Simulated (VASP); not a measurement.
# LiHPd (P4/mmm) in VASP: a series of runs, part 2 of 2

VASP 6.6.1. Earlier steps stand in the parts before.

## Step 3: Single point, PBEsol

This run uses another cell than the first one, of 9.65 Å³/atom.

Contents of INCAR:

```
SYSTEM = LiHPd
  PREC = Accurate
  ENCUT = 520
  EDIFF = 1E-7
  ISMEAR = -1
  SIGMA = 0.1
  LREAL = .FALSE.
  LASPH = .TRUE.
  NELM = 80
  ALGO = Normal
  ISIF = 2
  LWAVE = .FALSE.
  LCHARG = .FALSE.
  GGA = PS
  NBANDS = 14
```

Contents of KPOINTS:

```
Automatic mesh
0
G
  8 8 6
  0 0 0
```

Contents of POSCAR:

```
LiHPd
1.0
    2.7419020302      0.0000000000      0.0000000000
    0.0000000000      2.7419020302      0.0000000000
    0.0000000000      0.0000000000      3.8515475180
Li H Pd
1 1 1
Direct
    0.5000000000      0.5000000000      0.5000000000
    0.5000000000      0.5000000000      0.0000000000
    0.0000000000      0.0000000000      0.0000000000
```

Potentials or basis: VASP PAW PBE potentials, release 64 (Li_sv, H, Pd).

Launch:

```sh
$ cat potpaw_PBE.64/Li_sv/POTCAR potpaw_PBE.64/H/POTCAR potpaw_PBE.64/Pd/POTCAR > POTCAR
$ mpirun -np 1 vasp_std > vasp.out
```

Wall time 28 s (1 thread of Intel Xeon 8259CL, shared host); peak memory 0.15 GiB.

The run converged. Its results:

| Item | Value |
| --- | --- |
| Free energy | -12.5262 eV |
| Band gap on the k mesh | zero (bands 7 and 8 overlap by 6.00 eV) |

Levels at points of the mesh, in eV from the Fermi level:
```
           k point  band 5  band 6  band 7  band 8  band 9  band 10
(0.00, 0.00, 0.00)   -2.04   -2.04   -1.60    1.40    5.79    10.44
(0.50, 0.00, 0.00)   -3.75   -3.09   -1.83    1.18    6.72     7.99
(0.50, 0.50, 0.00)   -2.70   -0.47    1.56    1.56    5.00     6.60
(0.00, 0.00, 0.50)   -2.44   -2.18   -2.18   -1.60   10.68    13.12
(0.50, 0.00, 0.50)   -3.06   -2.01   -1.92   -0.15    3.45     7.14
(0.50, 0.50, 0.50)   -1.89   -0.47    4.40    4.40    4.75     6.02
```

Caveat: the cutoff is under 1.25 times the usual one of these potentials, so pressure, stress and relaxed cells hold a basis-set (Pulay) error; the PAW data sets were made with another functional, which shifts forces and pressure a little.

## Step 4: Single point, PBEsol

This run uses another cell than the first one, of 10.05 Å³/atom.

Contents of INCAR:

```
ALGO     = Normal         # electronic algorithm
EDIFF    = 1E-6           # SCF threshold, eV
ENCUT    = 520            # plane-wave cutoff, eV
GGA      = PS             # functional
ISIF     = 2              # what is computed and relaxed
ISMEAR   = -1             # smearing method
LASPH    = True           # aspherical terms in the spheres
LCHARG   = True           # write CHGCAR
LELF     = True           # ELF
LREAL    = False          # projectors in reciprocal space
LVHAR    = True         
LWAVE    = False          # write WAVECAR
NBANDS   = 14             # bands
NELM     = 60             # most SCF steps
PREC     = Accurate       # precision mode
SIGMA    = 0.1            # smearing width, eV
```

Contents of KPOINTS:

```
k-points
0
Gamma
  8 8 6
```

Contents of POSCAR:

```
LiHPd
1.0
    2.7794670000      0.0000000000      0.0000000000
    0.0000000000      2.7794670000      0.0000000000
    0.0000000000      0.0000000000      3.9043150000
Li H Pd
1 1 1
Direct
    0.5000000000      0.5000000000      0.5000000000
    0.5000000000      0.5000000000      0.0000000000
    0.0000000000      0.0000000000      0.0000000000
```

Potentials or basis: VASP PAW PBE potentials, release 64 (Li_sv, H, Pd).

Launch:

```sh
$ cat potpaw_PBE.64/Li_sv/POTCAR potpaw_PBE.64/H/POTCAR potpaw_PBE.64/Pd/POTCAR > POTCAR
$ mpirun -np 1 vasp_std > vasp.out
```

OUTCAR:

```text
EDIFF = 1E-6
   ENCUT = 520
   GGA = PS
   ISIF = 2
   ISMEAR = -1
   LASPH = True
   LREAL = False
   NELM = 60
   PREC = Accurate

 ion  position               nearest neighbor table
   1  0.500  0.500  0.500-   3 2.77   3 2.77   3 2.77   3 2.77   3 2.77   3 2.77   3 2.77   3 2.77

   2  0.500  0.500  0.000-   3 1.97   3 1.97   3 1.97   3 1.97
   3  0.000  0.000  0.000-   2 1.97   2 1.97   2 1.97   2 1.97   1 2.77   1 2.77   1 2.77   1 2.77
                             1 2.77   1 2.77   1 2.77   1 2.77

  LATTYP: Found a simple tetragonal cell.
[... 597 lines left out ...]
     13      20.3853      0.00000
     14      21.1932      0.00000

 [... further k-points ...]
[... 5 lines left out ...]
  --------------------------------------------------------------------------------------
  -------------------------------------------------------------------------------------
  Total       -0.4783985     -0.4783985     -0.0837328      0.0000000      0.0000000      0.0000000
  in kB      -25.4116307    -25.4116307     -4.4477310      0.0000000      0.0000000      0.0000000
  external PRESSURE =     -18.4236642 kB  Pullay stress =       0.0000000 kB

 VOLUME and BASIS-vectors are now :
 -----------------------------------------------------------------------------
  energy-cutoff  :      520.00
  volume of cell :       30.16
      direct lattice vectors                 reciprocal lattice vectors
     2.779467000  0.000000000  0.000000000     0.359781210  0.000000000  0.000000000
     0.000000000  2.779467000  0.000000000     0.000000000  0.359781210  0.000000000
     0.000000000  0.000000000  3.904315000     0.000000000  0.000000000  0.256126875

 POSITION                                       TOTAL-FORCE (eV/Angst)
 -----------------------------------------------------------------------------------
      1.38973      1.38973      1.95216         0.000000      0.000000      0.000000
      1.38973      1.38973      0.00000         0.000000      0.000000      0.000000
      0.00000      0.00000      0.00000         0.000000      0.000000      0.000000
 -----------------------------------------------------------------------------------
    total drift:                                0.000000      0.000000      0.000000

  FREE ENERGIE OF THE ION-ELECTRON SYSTEM (eV)
  ---------------------------------------------------
  free  energy   TOTEN  =       -12.5296067361 eV

  energy  without entropy=      -12.5155742854  energy(sigma->0) =      -12.52259051
```

stdout:

```text
POSCAR found type information on POSCAR LiH Pd
 POSCAR found :  3 types and       3 ions
 scaLAPACK will be used
 -----------------------------------------------------------------------------
|                                                                             |
|                                                                             |
|     You enforced a specific xc type in the INCAR file but a different       |
|     I HOPE YOU KNOW WHAT YOU ARE DOING!                                     |
|                                                                             |
 -----------------------------------------------------------------------------

 LDA part: xc-table for (Slater+PW92), standard interpolation
 POSCAR, INCAR and KPOINTS ok, starting setup
 FFT: planning ... GRIDC
 FFT: planning ... GRID_SOFT
 FFT: planning ... GRID
 WAVECAR not read
 entering main loop
```

Wall time 45 s (1 thread of Intel Xeon 8259CL, shared host); peak memory 0.17 GiB.

Results:

* Free energy: -12.5296 eV
* Band gap on the k mesh: zero (bands 7 and 8 overlap by 5.87 eV)

Caveat: the cutoff is under 1.25 times the usual one of these potentials, so pressure, stress and relaxed cells hold a basis-set (Pulay) error; the PAW data sets were made with another functional, which shifts forces and pressure a little.

## Step 5: Single point, PBEsol

This run uses another cell than the first one, of 10.46 Å³/atom.

Contents of INCAR:

```
SYSTEM = LiHPd
PREC = Accurate
ENCUT = 520
EDIFF = 1E-6
ISMEAR = -1
SIGMA = 0.1
LREAL = .FALSE.
LASPH = .TRUE.
NELM = 100
ALGO = Normal
ISIF = 2
LWAVE = .FALSE.
LCHARG = .FALSE.
GGA = PS
NBANDS = 14
```

Contents of KPOINTS:

```
regular mesh
0
G
  8 8 6
  0 0 0
```

Contents of POSCAR:

```
LiHPd
1.0
    2.8160431287      0.0000000000      0.0000000000
    0.0000000000      2.8160431287      0.0000000000
    0.0000000000      0.0000000000      3.9556934577
Li H Pd
1 1 1
Direct
    0.5000000000      0.5000000000      0.5000000000
    0.5000000000      0.5000000000      0.0000000000
    0.0000000000      0.0000000000      0.0000000000
```

Launch:

```sh
$ cat potpaw_PBE.64/Li_sv/POTCAR potpaw_PBE.64/H/POTCAR potpaw_PBE.64/Pd/POTCAR > POTCAR
$ mpirun -np 1 vasp_std > vasp.out
```

Run time: 41 s. Hardware: 1 thread of Intel Xeon 8259CL, shared host; peak memory 0.17 GiB.

The run converged. Its results:

- Free energy: -12.5039 eV
- Band gap on the k mesh: zero (bands 7 and 8 overlap by 5.75 eV)

Levels at points of the mesh, in eV from the Fermi level:
```tsv
k point	band 4	band 5	band 6	band 7	band 8	band 9	band 10	band 11
(0.00, 0.00, 0.00)	-4.10	-1.93	-1.93	-1.55	1.46	5.35	10.04	10.04
(0.50, 0.00, 0.00)	-3.96	-3.44	-2.85	-1.75	1.00	6.46	7.64	8.46
(0.50, 0.50, 0.00)	-3.28	-2.51	-0.55	1.59	1.59	4.47	6.11	7.78
(0.00, 0.00, 0.50)	-2.35	-2.29	-2.06	-2.06	-1.55	9.98	12.79	13.11
(0.50, 0.00, 0.50)	-4.25	-2.83	-1.91	-1.83	0.00	3.07	6.61	11.08
(0.50, 0.50, 0.50)	-3.79	-1.80	-0.55	4.21	4.21	4.26	5.83	6.31
```

Caveat: the cutoff is under 1.25 times the usual one of these potentials, so pressure, stress and relaxed cells hold a basis-set (Pulay) error; the PAW data sets were made with another functional, which shifts forces and pressure a little.

## Step 6: Single point, PBEsol

This run uses another cell than the first one, of 11.26 Å³/atom.

INCAR: that of step 5 with these lines changed.

```diff
@@ -8,3 +8,3 @@
 LASPH = .TRUE.
-NELM = 100
+NELM = 80
 ALGO = Normal
```

KPOINTS is that of step 5.

Contents of POSCAR:

```
LiHPd
1.0
    2.8864732008      0.0000000000      0.0000000000
    0.0000000000      2.8864732008      0.0000000000
    0.0000000000      0.0000000000      4.0546265219
Li H Pd
1 1 1
Direct
    0.5000000000      0.5000000000      0.5000000000
    0.5000000000      0.5000000000      0.0000000000
    0.0000000000      0.0000000000      0.0000000000
```

Potentials or basis: VASP PAW PBE potentials, release 64 (Li_sv, H, Pd).

Launch:

```sh
$ cat potpaw_PBE.64/Li_sv/POTCAR potpaw_PBE.64/H/POTCAR potpaw_PBE.64/Pd/POTCAR > POTCAR
$ mpirun -np 1 vasp_std > vasp.out
```

It took 47 s on 1 thread of Intel Xeon 8259CL, shared host; peak memory 0.17 GiB.

The run converged. Its results:

```yaml
Free_energy: -12.3877 eV
Band_gap_on_the_k_mesh: zero (bands 7 and 8 overlap by 5.34 eV)
```

Levels at points of the mesh, in eV from the Fermi level:
| k point | band 3 | band 4 | band 5 | band 6 | band 7 | band 8 | band 9 | band 10 | band 11 | band 12 |
| --- | --- | --- | --- | --- | --- | --- | --- | --- | --- | --- |
| (0.00, 0.00, 0.00) | -4.24 | -3.81 | -1.84 | -1.84 | -1.51 | 1.51 | 4.96 | 9.67 | 9.67 | 13.10 |
| (0.50, 0.00, 0.00) | -4.34 | -3.64 | -3.19 | -2.66 | -1.69 | 0.85 | 6.20 | 7.33 | 8.06 | 9.88 |
| (0.50, 0.50, 0.00) | -3.04 | -3.04 | -2.36 | -0.62 | 1.61 | 1.61 | 4.01 | 5.67 | 7.64 | 9.98 |
| (0.00, 0.00, 0.50) | -4.21 | -2.22 | -2.16 | -1.95 | -1.95 | -1.51 | 9.36 | 12.46 | 12.57 | 12.57 |
| (0.50, 0.00, 0.50) | -4.13 | -3.92 | -2.64 | -1.83 | -1.75 | 0.12 | 2.74 | 6.14 | 10.66 | 13.90 |
| (0.50, 0.50, 0.50) | -3.49 | -3.49 | -1.74 | -0.62 | 3.83 | 4.04 | 4.04 | 5.64 | 6.03 | 6.03 |

Caveat: the cutoff is under 1.25 times the usual one of these potentials, so pressure, stress and relaxed cells hold a basis-set (Pulay) error; the PAW data sets were made with another functional, which shifts forces and pressure a little.

## Step 7: Overview

```csv
cell,gap on the mesh (eV)
"a = 2.664, b = 2.664, c = 3.741 Å, 3 atoms",none
"a = 2.742, b = 2.742, c = 3.852 Å, 3 atoms",none
"a = 2.779, b = 2.779, c = 3.904 Å, 3 atoms",none
"a = 2.816, b = 2.816, c = 3.956 Å, 3 atoms",none
"a = 2.886, b = 2.886, c = 4.055 Å, 3 atoms",none
```

Alike in all rows: task single point; level PBEsol; potentials or basis VASP PAW PBE potentials, release 64 (Li_sv, H, Pd); no spin polarisation; k mesh 8 × 8 × 6; cutoff (eV) 520; smearing fermi-dirac 0.1 eV.

Caveats: the cutoff is under 1.25 times the usual one of these potentials, so pressure, stress and relaxed cells hold a basis-set (Pulay) error; the PAW data sets were made with another functional, which shifts forces and pressure a little.

Absolute energies hang on the potentials; compare differences alone.
